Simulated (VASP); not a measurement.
# MnSb with r2SCAN + rVV10: from relaxation to properties, part 4 of 13

Aim: relax MnSb, then compute properties on the relaxed cell. The start is a cell from a database of measured crystal structures.

VASP 6.6.1, plane waves and PAW; the level of theory is named at each step.

So far, moment of the cell, from the last line of the log (μB): step 2 (magnetic start: ferromagnetic) 7.32.

The database entry behind the starting cell differs from later determinations by our own check (a about 0.5 % long), so it need not match the best structure at ambient conditions.

## 5. Magnetic start: antiferromagnetic, q = (1/2, 1/2, 1/2)

Level of this step: r2SCAN with rVV10, spin-polarised from an antiferromagnetic start; plane waves and PAW (Mn_pv, Sb) (VASP).

Next, a pattern with opposite moments, which needs a doubled cell; q is given in the reciprocal vectors of the primitive cell.

INCAR

```
SYSTEM = MnSb
PREC = Accurate
ENCUT = 400
EDIFF = 1E-06
NELM = 100
ISMEAR = 0
SIGMA = 0.05
LREAL = .FALSE.
ALGO = Normal
METAGGA = R2SCAN
LUSE_VDW = .TRUE.
IVDW_NL = 2
BPARAM = 11.95
CPARAM = 0.0093
LASPH = .TRUE.
NBANDS = 48
ISPIN = 2
MAGMOM = 4 -4 4 -4 0 0 0 0
LMAXMIX = 4
LORBIT = 11
LWAVE = .FALSE.
LCHARG = .FALSE.
KPAR = 8
ISIF = 2
```

POSCAR

```
MnSb
1.0
    8.3000000000      0.0000000000      0.0000000000
    2.0750000000      3.5940054257      0.0000000000
    4.1500000000      0.0000000000      5.7800000000
Mn Sb
4 4
Direct
    0.0000000000      0.0000000000      0.0000000000
    0.5000000000      0.0000000000      0.0000000000
    0.7500000000      0.0000000000      0.5000000000
    0.2500000000      0.0000000000      0.5000000000
    0.7083333333      0.6666666667      0.2500000000
    0.2083333333      0.6666666667      0.2500000000
    0.7916666667      0.3333333333      0.7500000000
    0.2916666667      0.3333333333      0.7500000000
```

KPOINTS

```
Automatic mesh
0
Gamma
6 6 6
0 0 0
```

Potentials, in the order of the species: Mn_pv and Sb (PBE family, release 64).

Command:

```bash
$ mpirun -np 8 vasp_std
```

Output:

```text
[... set-up lines as in an earlier step ...]
 entering main loop
       N       E                     dE             d eps       ncg     rms          rms(c)
Total rVV10 correction in eV:      2.0144215    90.6048022
Total rVV10 correction in eV:      2.0144215    90.6048022
Total rVV10 correction in eV:      2.0144215    90.6048022
Total rVV10 correction in eV:      2.0144215    90.6048022
Total rVV10 correction in eV:      2.0144215    90.6048022
Total rVV10 correction in eV:      2.0144215    90.6048022
Total rVV10 correction in eV:      2.0144215    90.6048022
Total rVV10 correction in eV:      2.0144215    90.6048022
DAV:   1     0.546153688079E+03    0.54615E+03   -0.34060E+04 10408   0.130E+03
DAV:   2    -0.124263595454E+03   -0.67042E+03   -0.64437E+03  9544   0.397E+02
DAV:   3    -0.174089655411E+03   -0.49826E+02   -0.48247E+02 11048   0.116E+02
DAV:   4    -0.175659118091E+03   -0.15695E+01   -0.15608E+01 10248   0.196E+01
DAV:   5    -0.175690015149E+03   -0.30897E-01   -0.30891E-01 10784   0.334E+00    0.211E+01
Total rVV10 correction in eV:      1.9384514    90.6048010
Total rVV10 correction in eV:      1.9384514    90.6048010
Total rVV10 correction in eV:      1.9384514    90.6048010
Total rVV10 correction in eV:      1.9384514    90.6048010
Total rVV10 correction in eV:      1.9384514    90.6048010
Total rVV10 correction in eV:      1.9384514    90.6048010
Total rVV10 correction in eV:      1.9384514    90.6048010
Total rVV10 correction in eV:      1.9384514    90.6048010
DAV:   6    -0.164079541420E+03    0.11610E+02   -0.77959E+01 10640   0.728E+01    0.275E+01
Total rVV10 correction in eV:      1.9659909    90.6048008
Total rVV10 correction in eV:      1.9659909    90.6048008
Total rVV10 correction in eV:      1.9659909    90.6048008
Total rVV10 correction in eV:      1.9659909    90.6048008
Total rVV10 correction in eV:      1.9659909    90.6048008
Total rVV10 correction in eV:      1.9659909    90.6048008
Total rVV10 correction in eV:      1.9659909    90.6048008
Total rVV10 correction in eV:      1.9659909    90.6048008
DAV:   7    -0.160857326994E+03    0.32222E+01   -0.18382E+01 10232   0.366E+01    0.948E+00
Total rVV10 correction in eV:      1.9634994    90.6048010
Total rVV10 correction in eV:      1.9634994    90.6048010
Total rVV10 correction in eV:      1.9634994    90.6048010
Total rVV10 correction in eV:      1.9634994    90.6048010
Total rVV10 correction in eV:      1.9634994    90.6048010
Total rVV10 correction in eV:      1.9634994    90.6048010
Total rVV10 correction in eV:      1.9634994    90.6048010
Total rVV10 correction in eV:      1.9634994    90.6048010
DAV:   8    -0.161436298287E+03   -0.57897E+00   -0.21141E+00 10544   0.619E+00    0.543E+00
Total rVV10 correction in eV:      1.9612800    90.6048010
Total rVV10 correction in eV:      1.9612800    90.6048010
Total rVV10 correction in eV:      1.9612800    90.6048010
Total rVV10 correction in eV:      1.9612800    90.6048010
Total rVV10 correction in eV:      1.9612800    90.6048010
Total rVV10 correction in eV:      1.9612800    90.6048010
Total rVV10 correction in eV:      1.9612800    90.6048010
Total rVV10 correction in eV:      1.9612800    90.6048010
DAV:   9    -0.161387346026E+03    0.48952E-01   -0.74428E-01 10696   0.599E+00    0.300E+00
Total rVV10 correction in eV:      1.9624363    90.6048010
Total rVV10 correction in eV:      1.9624363    90.6048010
Total rVV10 correction in eV:      1.9624363    90.6048010
Total rVV10 correction in eV:      1.9624363    90.6048010
Total rVV10 correction in eV:      1.9624363    90.6048010
Total rVV10 correction in eV:      1.9624363    90.6048010
Total rVV10 correction in eV:      1.9624363    90.6048010
Total rVV10 correction in eV:      1.9624363    90.6048010
DAV:  10    -0.161483267424E+03   -0.95921E-01   -0.16275E-01  9728   0.275E+00    0.141E+00
Total rVV10 correction in eV:      1.9625488    90.6048010
Total rVV10 correction in eV:      1.9625488    90.6048010
Total rVV10 correction in eV:      1.9625488    90.6048010
Total rVV10 correction in eV:      1.9625488    90.6048010
Total rVV10 correction in eV:      1.9625488    90.6048010
Total rVV10 correction in eV:      1.9625488    90.6048010
Total rVV10 correction in eV:      1.9625488    90.6048010
Total rVV10 correction in eV:      1.9625488    90.6048010
DAV:  11    -0.161506038301E+03   -0.22771E-01   -0.59589E-02 10840   0.122E+00    0.409E-01
Total rVV10 correction in eV:      1.9627503    90.6048010
Total rVV10 correction in eV:      1.9627503    90.6048010
Total rVV10 correction in eV:      1.9627503    90.6048010
Total rVV10 correction in eV:      1.9627503    90.6048010
Total rVV10 correction in eV:      1.9627503    90.6048010
Total rVV10 correction in eV:      1.9627503    90.6048010
Total rVV10 correction in eV:      1.9627503    90.6048010
Total rVV10 correction in eV:      1.9627503    90.6048010
DAV:  12    -0.161507106957E+03   -0.10687E-02   -0.47043E-03 11112   0.315E-01    0.253E-01
Total rVV10 correction in eV:      1.9630450    90.6048010
Total rVV10 correction in eV:      1.9630450    90.6048010
Total rVV10 correction in eV:      1.9630450    90.6048010
Total rVV10 correction in eV:      1.9630450    90.6048010
Total rVV10 correction in eV:      1.9630450    90.6048010
Total rVV10 correction in eV:      1.9630450    90.6048010
Total rVV10 correction in eV:      1.9630450    90.6048010
Total rVV10 correction in eV:      1.9630450    90.6048010
DAV:  13    -0.161507050094E+03    0.56863E-04   -0.65778E-04 11208   0.133E-01    0.147E-01
Total rVV10 correction in eV:      1.9633431    90.6048010
Total rVV10 correction in eV:      1.9633431    90.6048010
Total rVV10 correction in eV:      1.9633431    90.6048010
Total rVV10 correction in eV:      1.9633431    90.6048010
Total rVV10 correction in eV:      1.9633431    90.6048010
Total rVV10 correction in eV:      1.9633431    90.6048010
Total rVV10 correction in eV:      1.9633431    90.6048010
Total rVV10 correction in eV:      1.9633431    90.6048010
DAV:  14    -0.161507204529E+03   -0.15444E-03   -0.24157E-04  9432   0.718E-02    0.742E-02
Total rVV10 correction in eV:      1.9635542    90.6048010
Total rVV10 correction in eV:      1.9635542    90.6048010
Total rVV10 correction in eV:      1.9635542    90.6048010
Total rVV10 correction in eV:      1.9635542    90.6048010
Total rVV10 correction in eV:      1.9635542    90.6048010
Total rVV10 correction in eV:      1.9635542    90.6048010
Total rVV10 correction in eV:      1.9635542    90.6048010
Total rVV10 correction in eV:      1.9635542    90.6048010
DAV:  15    -0.161507366245E+03   -0.16172E-03   -0.75450E-05 10552   0.422E-02    0.895E-03
Total rVV10 correction in eV:      1.9635574    90.6048010
Total rVV10 correction in eV:      1.9635574    90.6048010
Total rVV10 correction in eV:      1.9635574    90.6048010
Total rVV10 correction in eV:      1.9635574    90.6048010
Total rVV10 correction in eV:      1.9635574    90.6048010
Total rVV10 correction in eV:      1.9635574    90.6048010
Total rVV10 correction in eV:      1.9635574    90.6048010
Total rVV10 correction in eV:      1.9635574    90.6048010
DAV:  16    -0.161507366529E+03   -0.28321E-06   -0.60648E-06  8712   0.130E-02
Total rVV10 correction in eV:      1.9635708    90.6048010
Total rVV10 correction in eV:      1.9635708    90.6048010
Total rVV10 correction in eV:      1.9635708    90.6048010
Total rVV10 correction in eV:      1.9635708    90.6048010
Total rVV10 correction in eV:      1.9635708    90.6048010
Total rVV10 correction in eV:      1.9635708    90.6048010
Total rVV10 correction in eV:      1.9635708    90.6048010
Total rVV10 correction in eV:      1.9635708    90.6048010
Total rVV10 correction in eV:      1.9635720    90.6048010
Total rVV10 correction in eV:      1.9635720    90.6048010
Total rVV10 correction in eV:      1.9635720    90.6048010
Total rVV10 correction in eV:      1.9635720    90.6048010
Total rVV10 correction in eV:      1.9635720    90.6048010
Total rVV10 correction in eV:      1.9635720    90.6048010
Total rVV10 correction in eV:      1.9635720    90.6048010
Total rVV10 correction in eV:      1.9635720    90.6048010
   1 F= -.16150737E+03 E0= -.16150503E+03  d E =-.467326E-02  mag=     0.0000
```

The job ended after 11 min (8 MPI ranks of Intel Xeon Platinum 8175M at 2.50GHz (Skylake/Cascade Lake), shared host; peak memory 6.7 GiB).

OUTCAR, selected parts (step 5):

```text
   k-points           NKPTS =     46   k-points in BZ     NKDIM =     46   number of bands    NBANDS=     48

   ENCUT  =  400.0 eV  29.40 Ry    5.42 a.u.  13.54  6.77 11.60*2*pi/ulx,y,z

   NELECT =      72.0000    total number of electrons

 E-fermi :   7.6683

 spin component 1
 k-point     1 :       0.0000    0.0000    0.0000
  band No.  band energies     occupation
    ...
     30       5.5745      1.00000
     31       5.7779      1.00000
     32       6.6518      1.00000
     33       7.0812      1.00000
     34       7.6391      0.79506
     35       7.8803      0.00000
     36       8.0994      0.00000
     37       8.1026      0.00000
     38       8.5475      0.00000
     39       8.9376      0.00000
    ...

 k-point     2 :       0.1667   -0.0000   -0.0000
  band No.  band energies     occupation
    ...
     31       5.7854      1.00000
     32       6.5986      1.00000
     33       6.8294      1.00000
     34       7.3592      1.00000
     35       7.4192      1.00000
     36       8.0191      0.00000
     37       8.2465      0.00000
     38       8.6153      0.00000
     39       8.9953      0.00000
     40       9.1427      0.00000
    ...

  Total       -1.5237528     -1.5009882      0.0888151      0.0197147      0.0000000     -0.0000000
  in kB      -14.1592564    -13.9477197      0.8253013      0.1831962      0.0000000     -0.0000000
  external PRESSURE =      -9.0938916 kB  Pullay stress =       0.0000000 kB

 POSITION                                       TOTAL-FORCE (eV/Angst)
 -----------------------------------------------------------------------------------
      0.00000      0.00000      0.00000        -0.155061      0.089524     -0.113748
      4.15000      0.00000      0.00000        -0.155061      0.089524     -0.113748
      8.30000      0.00000      2.89000        -0.155061      0.089524      0.113748
      4.15000      0.00000      2.89000        -0.155061      0.089524      0.113748
      8.30000      2.39600      1.44500         0.082751     -0.047776      0.000000
      4.15000      2.39600      1.44500         0.082751     -0.047776     -0.000000
     10.37500      1.19800      4.33500         0.227370     -0.131272      0.000000
      6.22500      1.19800      4.33500         0.227370     -0.131272      0.000000
 -----------------------------------------------------------------------------------
    total drift:                                0.007082     -0.004138     -0.000036

  FREE ENERGIE OF THE ION-ELECTRON SYSTEM (eV)
  ---------------------------------------------------
  free  energy   TOTEN  =      -161.5073665286 eV

  energy  without entropy=     -161.5026932705  energy(sigma->0) =     -161.50502990

 magnetization (x)
# of ion       s       p       d       tot
------------------------------------------
    1        0.035   0.028   3.728   3.791
    2       -0.035  -0.028  -3.728  -3.791
    3        0.035   0.028   3.728   3.791
    4       -0.035  -0.028  -3.728  -3.791
    5        0.001  -0.079   0.002  -0.077
    6       -0.001   0.079  -0.002   0.077
    7        0.000   0.000   0.000   0.000
    8        0.000   0.000   0.000   0.000
--------------------------------------------------
tot          0.000   0.000   0.000   0.000

[... 15 further parts left out ...]
```

Numbers from this step:

| Property | Result |
| --- | --- |
| SCF cycles | 16 |
| irreducible k-points | 46 |
| symmetry operations | 4 |
| free energy (TOTEN) | -161.5074 eV |
| energy at zero smearing | -161.5050 eV |
| Fermi energy | 7.668 eV |
| pressure | -0.9094 GPa |

Spin moment in the PAW sphere by atom:

```
atom  spin moment in the PAW sphere (μB)
 Mn1                                3.79
 Mn2                               -3.79
 Mn3                                3.79
 Mn4                               -3.79
 Sb5                               -0.08
 Sb6                                0.08
 Sb7                                0.00
 Sb8                                0.00
```

Force by atom:

```
atom  x (eV/Å)  y (eV/Å)  z (eV/Å)   size
 Mn1    -0.155     0.090    -0.114  0.212
 Mn2    -0.155     0.090    -0.114  0.212
 Mn3    -0.155     0.090     0.114  0.212
 Mn4    -0.155     0.090     0.114  0.212
 Sb5     0.083    -0.048     0.000  0.096
 Sb6     0.083    -0.048     0.000  0.096
 Sb7     0.227    -0.131     0.000  0.263
 Sb8     0.227    -0.131     0.000  0.263
```

The energy lies +63.1 meV an atom from the first pattern. The run ends antiferromagnetic with a largest moment of 3.79 μB, and the mesh shows no gap.

(Part 4 of 13 ends here.)

[Lines on the potential files, build, host, timing and source positions are cut from VASP's logs without a mark.]

[Logs are printed without paths, hosts, clocks, repeated set-up lines and the standing remarks that a program may print on its own settings, such as how far it seeks lower states.]

[Hosts, paths, dates, database ids (printed as entryN), source tags and the programs' standing remarks are cut or masked in the printed files.]

[A measured line is paired with the nearest computed mode of its activity, which favours agreement.]

[In band tables of VASP the shares of atoms and orbitals are scaled to a sum of 1 inside the atoms' spheres.]
